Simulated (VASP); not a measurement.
# AlAs (F-43m) in VASP: single point with LDA

Aim: the single point of AlAs with LDA.

Program: VASP 6.6.1. These are calculated values, not measurements. Logs are shortened: lines on timing, memory, paths and dates and some standing lists are left out, and cuts for length are marked.

**1. The cell of the first run**

The structure is cubic, space group F-43m (No. 216). The conventional cell has a = 5.661 Å, b = 5.661 Å, c = 5.661 Å, α = 90.00°, β = 90.00°, γ = 90.00°. Al (site symmetry -43m) has 4 As at 2.45 Å within 3.2 Å. As (site symmetry -43m) has 4 Al at 2.45 Å within 3.2 Å.

**2. Single point, LDA**

INCAR

```
PREC = Accurate
ENCUT = 500
EDIFF = 1E-6
ISMEAR = 0
SIGMA = 0.01
LREAL = False
LASPH = True
NELM = 120
ALGO = Normal
ISIF = 2
LWAVE = False
LCHARG = False
GGA = CA
NBANDS = 11
GGA_COMPAT = False
LUSENCCL = False
```

KPOINTS

```
regular mesh
0
Gamma
  4 4 4
```

POSCAR

```
AlAs
1.0
    0.0000000000      2.8304000000      2.8304000000
    2.8304000000      0.0000000000      2.8304000000
    2.8304000000      2.8304000000      0.0000000000
Al As
1 1
Direct
    0.0000000000      0.0000000000      0.0000000000
    0.2500000000      0.2500000000      0.2500000000
```

Potentials or basis: VASP PAW LDA potentials, release 64 (Al, As).

Launch:

```bash
$ cat potpaw_LDA.64/Al/POTCAR potpaw_LDA.64/As/POTCAR > POTCAR
$ mpirun -np 1 vasp_std > vasp.out
```

OUTCAR:

```text
PREC = Accurate
   ENCUT = 500
   EDIFF = 1E-6
   ISMEAR = 0
   LREAL = False
   LASPH = True
   NELM = 120
   ISIF = 2
   GGA = CA

 ion  position               nearest neighbor table
   1  0.000  0.000  0.000-   2 2.45   2 2.45   2 2.45   2 2.45
   2  0.250  0.250  0.250-   1 2.45   1 2.45   1 2.45   1 2.45

  LATTYP: Found a face centered cubic cell.
 ALAT       =     5.6608000000

  Lattice vectors:

 A1 = (   0.0000000000,   2.8304000000,   2.8304000000)
 A2 = (   2.8304000000,   0.0000000000,   2.8304000000)
 A3 = (   2.8304000000,   2.8304000000,   0.0000000000)

Analysis of symmetry for initial positions (statically):
=====================================================================
 Subroutine PRICEL returns:
 Original cell was already a primitive cell.

 Routine SETGRP: Setting up the symmetry group for a
 face centered cubic supercell.

 Subroutine GETGRP returns: Found 24 space group operations
 (whereof 24 operations were pure point group operations)
 out of a pool of 48 trial point group operations.

The static configuration has the point symmetry T_d .

Analysis of symmetry for dynamics (positions and initial velocities):
=====================================================================
 Subroutine PRICEL returns:
 Original cell was already a primitive cell.

 Routine SETGRP: Setting up the symmetry group for a
 face centered cubic supercell.

 Subroutine GETGRP returns: Found 24 space group operations
 (whereof 24 operations were pure point group operations)
 out of a pool of 48 trial point group operations.

The dynamic configuration has the point symmetry T_d .

 Subroutine INISYM returns: Found 24 space group operations
 (whereof 24 operations are pure point group operations),
 and found     1 'primitive' translations

----------------------------------------------------------------------------------------

                                     Primitive cell

  volume of cell :      45.3496

  direct lattice vectors                    reciprocal lattice vectors
     0.000000000  2.830400000  2.830400000    -0.176653477  0.176653477  0.176653477
     2.830400000  0.000000000  2.830400000     0.176653477 -0.176653477  0.176653477
     2.830400000  2.830400000  0.000000000     0.176653477  0.176653477 -0.176653477

  length of vectors
     4.002790067  4.002790067  4.002790067     0.305972797  0.305972797  0.305972797

  position of ions in fractional coordinates (direct lattice)
     0.000000000  0.000000000  0.000000000
     0.250000000  0.250000000  0.250000000

  ion indices of the primitive-cell ions
   primitive index   ion index
                 1           1
                 2           2

----------------------------------------------------------------------------------------

 KPOINTS: regular mesh

Automatic generation of k-mesh.
 Grid dimensions read from file:
 generate k-points for:    4    4    4

 Generating k-lattice:

  Cartesian coordinates                     Fractional coordinates (reciprocal lattice)
    -0.044163369  0.044163369  0.044163369     0.250000000  0.000000000  0.000000000
     0.044163369 -0.044163369  0.044163369     0.000000000  0.250000000  0.000000000
     0.044163369  0.044163369 -0.044163369     0.000000000  0.000000000  0.250000000

  Length of vectors
     0.076493199  0.076493199  0.076493199

  Shift w.r.t. Gamma in fractional coordinates (k-lattice)
     0.000000000  0.000000000  0.000000000

 Subroutine IBZKPT returns following result:
 ===========================================

 Found      8 irreducible k-points:

 Following reciprocal coordinates:
            Coordinates               Weight
  0.000000  0.000000  0.000000      1.000000
  0.250000  0.000000  0.000000      8.000000
  0.500000  0.000000  0.000000      4.000000
  0.250000  0.250000  0.000000      6.000000
  0.500000  0.250000  0.000000     24.000000
 -0.250000  0.250000  0.000000     12.000000
  0.500000  0.500000  0.000000      3.000000
 -0.250000  0.500000  0.250000      6.000000
   k-points           NKPTS =      8   k-points in BZ     NKDIM =      8   number of bands    NBANDS=     11
   number of dos      NEDOS =    301   number of ions     NIONS =      2
   total plane-waves  NPLWV =  27000
   dimension x,y,z NGX =    30 NGY =   30 NGZ =   30
   dimension x,y,z NGXF=    60 NGYF=   60 NGZF=   60
   ions per type =               1   1
   NGX,Y,Z   is equivalent  to a cutoff of  12.46, 12.46, 12.46 a.u.
   NGXF,Y,Z  is equivalent  to a cutoff of  24.92, 24.92, 24.92 a.u.
 SYSTEM =  unknown system
   PREC   = accura    normal or accurate (medium, high low for compatibility)
   ISTART =      0    job   : 0-new  1-cont  2-samecut
   ICHARG =      2    charge: 1-file 2-atom 10-const
   ISPIN  =      1    spin polarized calculation?
   LNONCOLLINEAR =      F non collinear calculations
   LSORBIT =      F    spin-orbit coupling
   LASPH  =      T    aspherical Exc in radial PAW
   ENCUT  =  500.0 eV  36.75 Ry    6.06 a.u.   7.30  7.30  7.30*2*pi/ulx,y,z
   NELM   =    120;   NELMIN=  2; NELMDL= -5     # of ELM steps
   EDIFF  = 0.1E-05   stopping-criterion for ELM
   LREAL  =      F    real-space projection
   EDIFFG = 0.1E-04   stopping-criterion for IOM
   NSW    =      0    number of steps for IOM
   IBRION =     -1    ionic relax: 0-MD 1-quasi-New 2-CG
   NFREE  =      0    steps in history (QN), initial steepest desc. (CG)
   ISIF   =      2    stress and relaxation
   ISYM   =      2    0-nonsym 1-usesym 2-fastsym
   POTIM  = 0.5000    time-step for ionic-motion
   TEBEG  =    0.0;   TEEND  =   0.0 temperature during run
   PSTRESS=    0.0 pullay stress
   NELECT =       8.0000    total number of electrons
   NUPDOWN=      -1.0000    fix difference up-down
   EMIN   =  10.00;   EMAX   =-10.00  energy-range for DOS
   EFERMI =   0.00;   METHOD = LEGACY
   ISMEAR =     0;   SIGMA  =   0.01  broadening in eV -4-tet -1-fermi 0-gaus
   EFERMI_NEDOS =   21; number of points for ismear=-14 and -15
   IALGO  =     38    algorithm
   IMIX   =      4    mixing-type and parameters
     AMIX     =   0.40;   BMIX     =  1.00
     AMIX_MAG =   1.60;   BMIX_MAG =  1.00
  volume/ion in A,a.u.               =      22.67       153.02
  Fermi-wavevector in a.u.,A,eV,Ry     =   0.918150  1.735052 11.469706  0.843000
  Thomas-Fermi vector in A             =   2.043199
   LORBIT       =      0    0 simple, 1 ext, 2 COOP (PROOUT), +10 PAW based schemes
   GGA     = CA    functional components
   LHFCALC =     F    Hartree Fock is set to
   AEXX    =    0.0000 exact exchange contribution
   IVDW    =     0    specifies the selected vdW correction
   LEPSILON=     F    determine dielectric tensor
   LRPA    =     F    only Hartree local field effects (RPA)
 non-spin polarized calculation
 Gauss-broadening in eV      SIGMA  =   0.01
  energy-cutoff  :      500.00
  volume of cell :       45.35
 maximum number of plane-waves:      1174
 NGX is ok and might be reduce to    30
   NGX = 15   NGY = 15   NGZ = 15

 number of electron       8.0000000 magnetization

 Free energy of the ion-electron system (eV)
  ---------------------------------------------------
  ext. energy  EPLUGINS =         0.00000000
  ---------------------------------------------------
  free energy    TOTEN  =       -10.39025837 eV

  energy without entropy =      -10.39025837  energy(sigma->0) =      -10.39025837

 E-fermi :   3.9106     XC(G=0):  -9.2669

 val. band max:        3.8245012600   @ k =   0.0000   0.0000   0.0000
 cond. band min:       5.1252062237   @ k =   0.5000   0.5000   0.0000
 fundamental gap:      1.3007049636
 Fermi energy:         3.9105557383

 k-point     1 :       0.0000    0.0000    0.0000
  band No.  band energies     occupation
      1      -8.0727      2.00000
      2       3.8245      2.00000
      3       3.8245      2.00000
      4       3.8245      2.00000
      5       5.6918      0.00000
      6       8.0371      0.00000
      7       8.0371      0.00000
      8       8.0371      0.00000
      9      12.4139      0.00000
     10      12.8295      0.00000
     11      12.8295      0.00000

 k-point     2 :       0.2500    0.0000    0.0000
  band No.  band energies     occupation
      1      -7.4943      2.00000
      2       0.3940      2.00000
      3       3.3418      2.00000
      4       3.3418      2.00000
      5       6.2981      0.00000
      6       8.6597      0.00000
      7       8.6597      0.00000
      8      10.1378      0.00000
      9      12.0772      0.00000
     10      12.0772      0.00000
     11      12.9981      0.00000

 k-point     3 :       0.5000    0.0000    0.0000
  band No.  band energies     occupation
      1      -6.6487      2.00000
      2      -1.7950      2.00000
      3       2.9949      2.00000
      4       2.9949      2.00000
      5       5.8204      0.00000
      6       8.4270      0.00000
      7       8.4270      0.00000
      8      11.3746      0.00000
      9      14.7908      0.00000
     10      15.2831      0.00000
     11      15.2831      0.00000

 k-point     4 :       0.2500    0.2500    0.0000
  band No.  band energies     occupation
      1      -7.2948      2.00000
      2       0.5676      2.00000
      3       2.4693      2.00000
      4       2.4693      2.00000
      5       6.2885      0.00000
      6       7.4762      0.00000
      7      10.5755      0.00000
      8      10.5755      0.00000
      9      11.1341      0.00000
     10      13.9217      0.00000
     11      15.8312      0.00000

 k-point     5 :       0.5000    0.2500    0.0000
  band No.  band energies     occupation
      1      -6.4184      2.00000
      2      -1.2641      2.00000
      3       1.0580      2.00000
      4       2.1968      2.00000
      5       6.2610      0.00000
      6       8.8886      0.00000
      7      10.0829      0.00000
      8      10.6813      0.00000
      9      13.9975      0.00000
     10      15.1868      0.00000
     11      16.5715      0.00000

 k-point     6 :      -0.2500    0.2500    0.0000
  band No.  band energies     occupation
      1      -6.7305      2.00000
      2      -0.7652      2.00000
      3       0.9155      2.00000
      4       2.9193      2.00000
      5       7.1073      0.00000
      6       9.4563      0.00000
      7       9.6493      0.00000
      8      10.0278      0.00000
      9      11.4159      0.00000
     10      13.9613      0.00000
     11      16.1567      0.00000

 k-point     7 :       0.5000    0.5000    0.0000
  band No.  band energies     occupation
      1      -6.0985      2.00000
      2      -1.6464      2.00000
      3       1.6351      2.00000
      4       1.6351      2.00000
      5       5.1252      0.00000
      6       5.9913      0.00000
      7      14.0034      0.00000
      8      14.0034      0.00000
      9      15.3891      0.00000
     10      16.3486      0.00000
     11      16.3486      0.00000

 k-point     8 :      -0.2500    0.5000    0.2500
  band No.  band energies     occupation
      1      -6.0659      2.00000
      2      -1.2995      2.00000
      3       0.6061      2.00000
      4       0.9617      2.00000
      5       8.0491      0.00000
      6       9.3729      0.00000
      7       9.4081      0.00000
      8       9.7625      0.00000
      9      14.2867      0.00000
     10      16.0529      0.00000
     11      16.2911      0.00000

------------------------ aborting loop because EDIFF is reached ----------------------------------------

  FORCE on cell =-STRESS in cart. coord.  units (eV):
  Direction    XX          YY          ZZ          XY          YZ          ZX
  --------------------------------------------------------------------------------------
  -------------------------------------------------------------------------------------
  Total       -0.1767156     -0.1767156     -0.1767156      0.0000000      0.0000000      0.0000000
  in kB       -6.2432675     -6.2432675     -6.2432675      0.0000000      0.0000000      0.0000000
  external PRESSURE =      -6.2432675 kB  Pullay stress =       0.0000000 kB

 VOLUME and BASIS-vectors are now :
 -----------------------------------------------------------------------------
  energy-cutoff  :      500.00
  volume of cell :       45.35
      direct lattice vectors                 reciprocal lattice vectors
     0.000000000  2.830400000  2.830400000    -0.176653477  0.176653477  0.176653477
     2.830400000  0.000000000  2.830400000     0.176653477 -0.176653477  0.176653477
     2.830400000  2.830400000  0.000000000     0.176653477  0.176653477 -0.176653477

 POSITION                                       TOTAL-FORCE (eV/Angst)
 -----------------------------------------------------------------------------------
      0.00000      0.00000      0.00000         0.000000      0.000000     -0.000000
      1.41520      1.41520      1.41520        -0.000000     -0.000000      0.000000
 -----------------------------------------------------------------------------------
    total drift:                               -0.000000     -0.000000     -0.000000

  FREE ENERGIE OF THE ION-ELECTRON SYSTEM (eV)
  ---------------------------------------------------
  free  energy   TOTEN  =       -10.3902583739 eV

  energy  without entropy=      -10.3902583739  energy(sigma->0) =      -10.39025837
```

Wall time 11 s (1 × NVIDIA H100 80GB with 1 thread of AMD EPYC 7R13 (Zen 3), shared host); peak memory 1.2 GiB.

What came out:

```
Free energy            : -10.3903 eV
Pressure               : -0.6 GPa
Band gap on the k mesh : 1.30 eV (least direct gap 1.87 eV)
```

Levels at points of the mesh, in eV from the valence-band top:
```csv
k point,band 1,band 2,band 3,band 4,band 5,band 6,band 7,band 8,band 9
"(0.00, 0.00, 0.00)",-11.90,0.00,0.00,0.00,1.87,4.21,4.21,4.21,8.59
"(0.50, 0.00, 0.00)",-10.47,-5.62,-0.83,-0.83,2.00,4.60,4.60,7.55,10.97
"(0.50, 0.50, 0.00)",-9.92,-5.47,-2.19,-2.19,1.30,2.17,10.18,10.18,11.56
```

Caveat: the k points lie up to 0.48 Å⁻¹ apart.
